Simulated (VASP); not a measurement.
## InSe: structure and properties in VASP

How well does AM05 reproduce what experiment finds for InSe? The cell is relaxed first, and properties follow on it. The steps: full relaxation (AM05), second relaxation, density, ELF and potential (AM05), bands along the symmetry lines (AM05), density of states (AM05), zone-centre phonons (AM05) and bands along the symmetry lines (AM05 + SOC). The start is a computed cell from the Materials Project.

Method: AM05; plane waves and PAW (In_d, Se), in the first sound run; inputs show where later runs differ, in VASP 6.6.1.

Experimental background.

For InSe, beta polytype, hexagonal (single crystal grown by modified Bridgman-Stockbarger method), “Indium selenide: an insight into electronic band structure and surface excitations” (2017, pmc:5469805) gives, by X-ray diffraction: lattice constant a (a = b) 4.005 ± 0.004 Å; lattice constant c 16.66 ± 0.004 Å.

## Step 1: Starting point

Before any relaxation, the start is as follows. The structure is hexagonal, space group P6_3/mmc (No. 194). The conventional cell has a = 4.042 Å, b = 4.042 Å, c = 17.428 Å, α = 90.00°, β = 90.00°, γ = 120.00°. Nearest to In lie 3 Se at 2.65 Å and 1 In at 2.80 Å. Nearest to Se lie 3 In at 2.65 Å. Farther neighbours and most contacts between anions are not listed.

As a file:

```
In Se
1.0
     4.04173    0.00000    0.00000
    -2.02087    3.50024    0.00000
     0.00000    0.00000   17.42844
In Se
4 4
Direct
  0.33333 0.66667 0.33030
  0.66667 0.33333 0.83030
  0.66667 0.33333 0.66970
  0.33333 0.66667 0.16970
  0.33333 0.66667 0.59732
  0.66667 0.33333 0.09732
  0.66667 0.33333 0.40268
  0.33333 0.66667 0.90268
```

## Step 2: Full relaxation (AM05)

Properties are meant for the cell that this level of theory prefers, so cell and atoms are relaxed first (ISIF = 3) until forces and stress are small; EDIFFG sets the threshold. AM05 is built from the electron gas and the surface model, and does well on lattice constants.

Input file INCAR:

```
SYSTEM = InSe
PREC = Accurate
ENCUT = 400
EDIFF = 1E-06
NELM = 100
ISMEAR = 0
SIGMA = 0.05
LREAL = .FALSE.
ALGO = Normal
GGA = AM
NBANDS = 47
LORBIT = 11
LWAVE = .FALSE.
LCHARG = .FALSE.
KPAR = 4
IBRION = 2
NSW = 60
ISIF = 3
EDIFFG = -0.01
```

Input file POSCAR:

```
InSe
1.0
    4.0417341675      0.0000000000      0.0000000000
   -2.0208670837      3.5002444644      0.0000000000
    0.0000000000      0.0000000000     17.4284434000
In Se
4 4
Direct
    0.3333333300      0.6666666700      0.3303039600
    0.6666666700      0.3333333300      0.8303039600
    0.6666666700      0.3333333300      0.6696960400
    0.3333333300      0.6666666700      0.1696960400
    0.3333333300      0.6666666700      0.5973247600
    0.6666666700      0.3333333300      0.0973247600
    0.6666666700      0.3333333300      0.4026752400
    0.3333333300      0.6666666700      0.9026752400
```

Input file KPOINTS:

```
Automatic mesh
0
Gamma
6 6 2
0 0 0
```

The projector-augmented-wave data sets are In_d and Se (PBE family, release 64).

On the command line:

```console
$ mpirun -np 4 vasp_std
```

The program printed:

```text
[banner, memory and clock lines left out]
running    4 mpi-ranks, on    1 nodes
 distrk:  each k-point on    1 cores,    4 groups
 distr:  one band on    1 cores,    1 groups

 POSCAR found type information on POSCAR InSe
 POSCAR found :  2 types and       8 ions
|                                                                             |
|               ----> ADVICE to this user running VASP <----                  |
|                                                                             |
|     You enforced a specific xc type in the INCAR file but a different       |
|     [... a line on the potential file left out ...]
|     I HOPE YOU KNOW WHAT YOU ARE DOING!                                     |
|                                                                             |

 LDA part: xc-table for (Slater+PW92), standard interpolation
 POSCAR, INCAR and KPOINTS ok, starting setup
 FFT: planning ... GRIDC
 FFT: planning ... GRID_SOFT
 FFT: planning ... GRID
 WAVECAR not read
 entering main loop
       N       E                     dE             d eps       ncg     rms          rms(c)
DAV:   1     0.706760024523E+03    0.70676E+03   -0.29486E+04  1316   0.148E+03
DAV:   2     0.738929369769E+02   -0.63287E+03   -0.61320E+03  1346   0.410E+02
DAV:   3    -0.239714348082E+02   -0.97864E+02   -0.95145E+02  1618   0.181E+02
DAV:   4    -0.298780181615E+02   -0.59066E+01   -0.58739E+01  1553   0.450E+01
DAV:   5    -0.300973733985E+02   -0.21936E+00   -0.21928E+00  1692   0.848E+00    0.953E+00
DAV:   6    -0.292139650997E+02    0.88341E+00   -0.15043E+00  1741   0.166E+01    0.548E+00
DAV:   7    -0.291798832341E+02    0.34082E-01   -0.98562E-01  1911   0.581E+00    0.135E+00
DAV:   8    -0.291735892094E+02    0.62940E-02   -0.10462E-01  1914   0.321E+00    0.964E-01
DAV:   9    -0.291766019611E+02   -0.30128E-02   -0.17616E-02  1564   0.534E-01    0.375E-01
DAV:  10    -0.291773722271E+02   -0.77027E-03   -0.19679E-03  2036   0.385E-01    0.190E-01
DAV:  11    -0.291779519888E+02   -0.57976E-03   -0.13310E-03  1612   0.210E-01    0.533E-02
DAV:  12    -0.291779435817E+02    0.84071E-05   -0.89587E-05  1940   0.769E-02    0.399E-02
DAV:  13    -0.291779761938E+02   -0.32612E-04   -0.54107E-05  1655   0.334E-02    0.126E-02
DAV:  14    -0.291779768312E+02   -0.63744E-06   -0.59089E-06  1531   0.294E-02
   1 F= -.29177977E+02 E0= -.29177977E+02  d E =-.291780E+02
 curvature:   0.00 expect dE= 0.000E+00 dE for cont linesearch  0.000E+00
 trial: gam= 0.00000 g(F)=  0.113E-02 g(S)=  0.213E-02 ort = 0.000E+00 (trialstep = 0.100E+01)
 search vector abs. value=  0.325E-02
 bond charge predicted
       N       E                     dE             d eps       ncg     rms          rms(c)
DAV:   1    -0.292026874128E+02   -0.24711E-01   -0.87072E-01  1716   0.980E+00    0.112E+00
DAV:   2    -0.291830833932E+02    0.19604E-01   -0.77438E-02  1755   0.323E+00    0.362E-01
DAV:   3    -0.291799717930E+02    0.31116E-02   -0.11674E-02  1888   0.117E+00    0.219E-01
DAV:   4    -0.291798701675E+02    0.10163E-03   -0.95786E-04  1713   0.161E-01    0.119E-01
DAV:   5    -0.291797414263E+02    0.12874E-03   -0.24899E-04  1756   0.207E-01    0.497E-02
DAV:   6    -0.291797408678E+02    0.55850E-06   -0.43191E-05  1740   0.407E-02    0.216E-02
DAV:   7    -0.291797424435E+02   -0.15757E-05   -0.60751E-06  1441   0.211E-02    0.858E-03
DAV:   8    -0.291797426321E+02   -0.18862E-06   -0.93448E-07   932   0.113E-02
   2 F= -.29179743E+02 E0= -.29179743E+02  d E =-.176580E-02
[... from here on, the cycles between the ionic steps are left out ...]
   3 F= -.29179752E+02 E0= -.29179752E+02  d E =-.177512E-02
   4 F= -.29180610E+02 E0= -.29180610E+02  d E =-.858517E-03
   5 F= -.29180926E+02 E0= -.29180926E+02  d E =-.117424E-02
   6 F= -.29181530E+02 E0= -.29181530E+02  d E =-.603911E-03
   7 F= -.29182393E+02 E0= -.29182393E+02  d E =-.146730E-02
   8 F= -.29182455E+02 E0= -.29182455E+02  d E =-.152880E-02
   9 F= -.29183415E+02 E0= -.29183415E+02  d E =-.960492E-03
  10 F= -.29185560E+02 E0= -.29185560E+02  d E =-.310532E-02
  11 F= -.29186382E+02 E0= -.29186382E+02  d E =-.392693E-02
  12 F= -.29186623E+02 E0= -.29186623E+02  d E =-.416761E-02
  13 F= -.29187035E+02 E0= -.29187035E+02  d E =-.412008E-03
  14 F= -.29188163E+02 E0= -.29188163E+02  d E =-.154084E-02
  15 F= -.29189919E+02 E0= -.29189919E+02  d E =-.329617E-02
  16 F= -.29191706E+02 E0= -.29191706E+02  d E =-.508371E-02
  17 F= -.29191803E+02 E0= -.29191803E+02  d E =-.518015E-02
  18 F= -.29192145E+02 E0= -.29192145E+02  d E =-.342255E-03
  19 F= -.29192805E+02 E0= -.29192805E+02  d E =-.100235E-02
  20 F= -.29192542E+02 E0= -.29192542E+02  d E =-.738786E-03
  21 F= -.29192953E+02 E0= -.29192953E+02  d E =-.115027E-02
  22 F= -.29193429E+02 E0= -.29193429E+02  d E =-.476162E-03
  23 F= -.29193583E+02 E0= -.29193583E+02  d E =-.629702E-03
  24 F= -.29193461E+02 E0= -.29193461E+02  d E =-.507791E-03
  25 F= -.29193607E+02 E0= -.29193607E+02  d E =-.653970E-03
  26 F= -.29193865E+02 E0= -.29193865E+02  d E =-.257944E-03
  27 F= -.29193875E+02 E0= -.29193875E+02  d E =-.268512E-03
 curvature:  -2.29 expect dE=-0.167E-03 dE for cont linesearch -0.102E-05
 ZBRENT: interpolating
 opt :   1.1044  next Energy=   -29.193876 (dE=-0.269E-03)
 bond charge predicted
       N       E                     dE             d eps       ncg     rms          rms(c)
DAV:   1    -0.291938720991E+02    0.35070E-05   -0.14679E-03  1416   0.163E-01    0.157E-02
DAV:   2    -0.291938773934E+02   -0.52943E-05   -0.66312E-05  1680   0.507E-02    0.669E-03
DAV:   3    -0.291938769082E+02    0.48514E-06   -0.18760E-06   775   0.998E-03
  28 F= -.29193877E+02 E0= -.29193877E+02  d E =-.269929E-03
 curvature:  -2.07 expect dE=-0.123E-03 dE for cont linesearch -0.331E-06
 trial: gam= 0.05625 g(F)=  0.238E-04 g(S)=  0.354E-04 ort =-0.179E-04 (trialstep = 0.913E+00)
 search vector abs. value=  0.635E-04
 reached required accuracy - stopping structural energy minimisation
```

Wall time 5.5 min (4 MPI ranks of Intel Xeon 6975P-C (Granite Rapids), shared host); peak memory 1.4 GiB; 22 min of CPU time.

The logs omit lines about the potential files and the build; timing stands in the text.

Parts of OUTCAR (step 2):

```text
ion  position               nearest neighbor table
   1  0.333  0.667  0.330-   7 2.65   7 2.65   7 2.65   4 2.80
   2  0.667  0.333  0.830-   8 2.65   8 2.65   8 2.65   3 2.80
   3  0.667  0.333  0.670-   5 2.65   5 2.65   5 2.65   2 2.80
   4  0.333  0.667  0.170-   6 2.65   6 2.65   6 2.65   1 2.80
   5  0.333  0.667  0.597-   3 2.65   3 2.65   3 2.65
   6  0.667  0.333  0.097-   4 2.65   4 2.65   4 2.65
   7  0.667  0.333  0.403-   1 2.65   1 2.65   1 2.65
   8  0.333  0.667  0.903-   2 2.65   2 2.65   2 2.65

  LATTYP: Found a hexagonal cell.
 ALAT       =     4.0417341675
 C/A-ratio  =     4.3121201637

 Subroutine GETGRP returns: Found 24 space group operations
 (whereof 12 operations were pure point group operations)

The static configuration has the point symmetry D_3d.
 The point group associated with its full space group is D_6h.

 Found     14 irreducible k-points:

   k-points           NKPTS =     14   k-points in BZ     NKDIM =     14   number of bands    NBANDS=     47

   dimension x,y,z NGX =    28 NGY =   28 NGZ =  120
   dimension x,y,z NGXF=    56 NGYF=   56 NGZF=  240

   ENCUT  =  400.0 eV  29.40 Ry    5.42 a.u.   6.59  6.59 28.42*2*pi/ulx,y,z

   NELECT =      76.0000    total number of electrons

 k-points in reciprocal lattice and weights: Automatic mesh
   0.00000000  0.00000000  0.00000000       0.014
   0.16666667 -0.00000000  0.00000000       0.083
   0.33333333 -0.00000000  0.00000000       0.083
   0.50000000 -0.00000000  0.00000000       0.042
   0.16666667  0.16666667  0.00000000       0.083
   0.33333333  0.16666667  0.00000000       0.167
   0.33333333  0.33333333  0.00000000       0.028
   0.00000000  0.00000000  0.50000000       0.014
   0.16666667 -0.00000000  0.50000000       0.083
[...]
0.33333333  0.16666667  0.50000000       0.167
   0.33333333  0.33333333  0.50000000       0.028

 average (electrostatic) potential at core
       1 -97.6403       2 -97.6403       3 -97.6403       4 -97.6403       5 -54.6155
       6 -54.6155       7 -54.6155       8 -54.6155

 E-fermi :   3.1599

 k-point     1 :       0.0000    0.0000    0.0000
  band No.  band energies     occupation
    ...
     34       2.0320      2.00000
     35       2.0473      2.00000
     36       2.0776      2.00000
     37       2.0776      2.00000
     38       2.9128      2.00000
     39       3.7785      0.00000
     40       4.5142      0.00000
     41       5.2653      0.00000
     42       5.2947      0.00000
     43       7.4912      0.00000
    ...

 k-point     2 :       0.1667   -0.0000    0.0000
  band No.  band energies     occupation
    ...
     34       1.6914      2.00000
     35       1.7467      2.00000
     36       1.8073      2.00000
     37       2.2905      2.00000
     38       2.8047      2.00000
     39       4.8917      0.00000
     40       5.2389      0.00000
     41       5.8859      0.00000
     42       6.0427      0.00000
     43       6.8409      0.00000
    ...

 k-point     3 :       0.3333   -0.0000    0.0000
  band No.  band energies     occupation
    ...
     34       1.1724      2.00000
     35       1.2690      2.00000
     36       1.3416      2.00000
     37       2.1412      2.00000
     38       2.1719      2.00000
     39       4.8247      0.00000
     40       5.0405      0.00000
     41       5.2090      0.00000
     42       5.2213      0.00000
     43       6.8932      0.00000
    ...

  Total        0.0518743      0.0518743     -0.0221330      0.0000000      0.0000000     -0.0000000
  in kB        0.3251877      0.3251877     -0.1387467      0.0000000      0.0000000     -0.0000000
  external PRESSURE =       0.1705429 kB  Pullay stress =       0.0000000 kB

  energy-cutoff  :      400.00
  volume of cell :      255.58
      direct lattice vectors                 reciprocal lattice vectors
     4.021876553 -0.000000000 -0.000000000     0.248640153  0.143552459  0.000000000
    -2.010938277  3.483047266  0.000000000     0.000000000  0.287104918  0.000000000
    -0.000000000 -0.000000000 18.244849412     0.000000000 -0.000000000  0.054809989

 POSITION                                       TOTAL-FORCE (eV/Angst)
 -----------------------------------------------------------------------------------
     -0.00000      2.32203      5.95150        -0.000000      0.000000      0.004962
      2.01094      1.16102     15.07392         0.000000     -0.000000      0.004962
      2.01094      1.16102     12.29335         0.000000     -0.000000     -0.004962
     -0.00000      2.32203      3.17093        -0.000000      0.000000     -0.004962
     -0.00000      2.32203     11.02236         0.000000      0.000000      0.009931
      2.01094      1.16102      1.89993         0.000000     -0.000000      0.009931
      2.01094      1.16102      7.22249         0.000000     -0.000000     -0.009931
     -0.00000      2.32203     16.34492        -0.000000      0.000000     -0.009931
 -----------------------------------------------------------------------------------
    total drift:                                0.000008     -0.000005      0.000007

  FREE ENERGIE OF THE ION-ELECTRON SYSTEM (eV)
  ---------------------------------------------------
  free  energy   TOTEN  =       -29.1938769082 eV

  energy  without entropy=      -29.1938769082  energy(sigma->0) =      -29.19387691

 reached required accuracy - stopping structural energy minimisation

 total charge
# of ion       s       p       d       tot
------------------------------------------
    1        0.859   0.672   9.885  11.416
    2        0.859   0.672   9.885  11.416
    3        0.859   0.672   9.885  11.416
    4        0.859   0.672   9.885  11.416
    5        1.470   2.336   0.022   3.828
    6        1.470   2.336   0.022   3.828
    7        1.470   2.336   0.022   3.828
    8        1.470   2.336   0.022   3.828
--------------------------------------------------
tot          9.317  12.029  39.629  60.975

[... 3 further parts left out ...]
```

CONTCAR:

```
InSe
   1.00000000000000
     4.0218765533020351   -0.0000000000002979   -0.0000000000000000
    -2.0109382766015211    3.4830472660461389    0.0000000000000000
    -0.0000000000000000   -0.0000000000000000   18.2448494115962987
  In              Se
     4     4
Direct
     0.3333333300000021    0.6666666699999979    0.3262015598056617
     0.6666666699999979    0.3333333300000021    0.8262015598056619
     0.6666666699999979    0.3333333300000021    0.6737984401943381
     0.3333333300000021    0.6666666699999979    0.1737984401943382
     0.3333333300000021    0.6666666699999979    0.6041352858806958
     0.6666666699999979    0.3333333300000021    0.1041352858806957
     0.6666666699999979    0.3333333300000021    0.3958647141193043
     0.3333333300000021    0.6666666699999979    0.8958647141193042
```

The gap is read on the k-mesh alone, so it is an upper bound where the band edges lie off the mesh. The bonds form layers, held to each other by dispersion, which AM05 lacks, so the spacing between them is unreliable. The PAW data sets were made with PBE, which is usual practice but a small mismatch for other functionals. The run keeps the 24 symmetry operations of its start, so it cannot find a distortion of lower symmetry.

Relaxation path (22 of 28):

```tsv
step	energy less that of the first step (eV)	largest force (eV/Å)	pressure (GPa)	volume (Å³)
1	0.0000	0.0658	-0.22	246.56
2	-0.0018	0.0576	0.07	245.08
4	-0.0026	0.0228	0.06	245.08
5	-0.0029	0.0512	0.02	245.22
6	-0.0036	0.0542	0.00	245.37
7	-0.0044	0.0616	0.01	245.78
9	-0.0054	0.0517	0.06	246.15
10	-0.0076	0.0363	0.18	246.82
11	-0.0084	0.0906	0.43	248.15
13	-0.0091	0.0714	0.35	248.00
14	-0.0102	0.0616	0.30	248.71
15	-0.0119	0.0422	0.21	250.14
16	-0.0137	0.0190	0.05	253.01
18	-0.0142	0.0110	-0.02	254.15
19	-0.0148	0.0175	-0.08	255.04
20	-0.0146	0.0494	-0.20	256.82
22	-0.0155	0.0343	-0.05	255.56
23	-0.0156	0.0377	0.00	255.48
24	-0.0155	0.0441	0.11	255.31
25	-0.0156	0.0400	0.03	255.43
27	-0.0159	0.0109	0.03	255.59
28	-0.0159	0.0099	0.02	255.58
```

```tsv
conventional cell, symmetrised	before	after	change
a (Å)	4.042	4.022	-0.5 %
b (Å)	4.042	4.022	-0.5 %
c (Å)	17.428	18.245	+4.7 %
volume (Å³/atom)	30.82	31.95	+3.7 %
```

The atoms that moved most (Å, as changes of fractional coordinates times the final cell):

```tsv
atom	dx	dy	dz	length
Se6	0.000	0.000	0.124	0.124
Se7	0.000	0.000	-0.124	0.124
Se8	0.000	0.000	-0.124	0.124
Se5	0.000	0.000	0.124	0.124
In1	0.000	0.000	-0.075	0.075
In4	0.000	0.000	0.075	0.075
In2	0.000	0.000	-0.075	0.075
In3	0.000	0.000	0.075	0.075
```

The relaxed structure:

```xyz
8
Lattice="4.0219 0.0000 0.0000 -2.0109 3.4830 0.0000 0.0000 0.0000 18.2448" Properties=species:S:1:pos:R:3 pbc="T T T"
In    0.0000    2.3220    5.9515
In    2.0109    1.1610   15.0739
In    2.0109    1.1610   12.2934
In    0.0000    2.3220    3.1709
Se    0.0000    2.3220   11.0224
Se    2.0109    1.1610    1.8999
Se    2.0109    1.1610    7.2225
Se    0.0000    2.3220   16.3449
```

This step gave:

```yaml
electrons: 76
bands: 47
irreducible_k_points: 14
symmetry_operations: 24
free_energy_toten: -29.19 eV
fermi_energy: 3.160 eV
pressure: 0.01705 GPa
metallic: no
valence_top_at_k: 0, 0, 0
conduction_bottom_at_k: 0, 0, 0
least_direct_gap_at_k: 0, 0, 0
scf_cycles_over_all_ionic_steps: 195
gap_on_the_k_mesh: 0.8657 eV
least_direct_gap_on_the_k_mesh: 0.8657 eV
```

It ends with a largest force of 0.010 eV/Å and a pressure of 0.02 GPa.

(Continued in part 2 of 6.)

[Lines on the potential files, build, host, timing and source positions are cut from VASP's logs without a mark.]

[Logs are printed without paths, hosts, clocks, repeated set-up lines and the standing remarks that a program may print on its own settings, such as how far it seeks lower states.]

[Hosts, paths, dates, database ids (printed as entryN), source tags and the programs' standing remarks are cut or masked in the printed files.]

[A measured line is paired with the nearest computed mode of its activity, which favours agreement.]

[In band tables of VASP the shares of atoms and orbitals are scaled to a sum of 1 inside the atoms' spheres.]
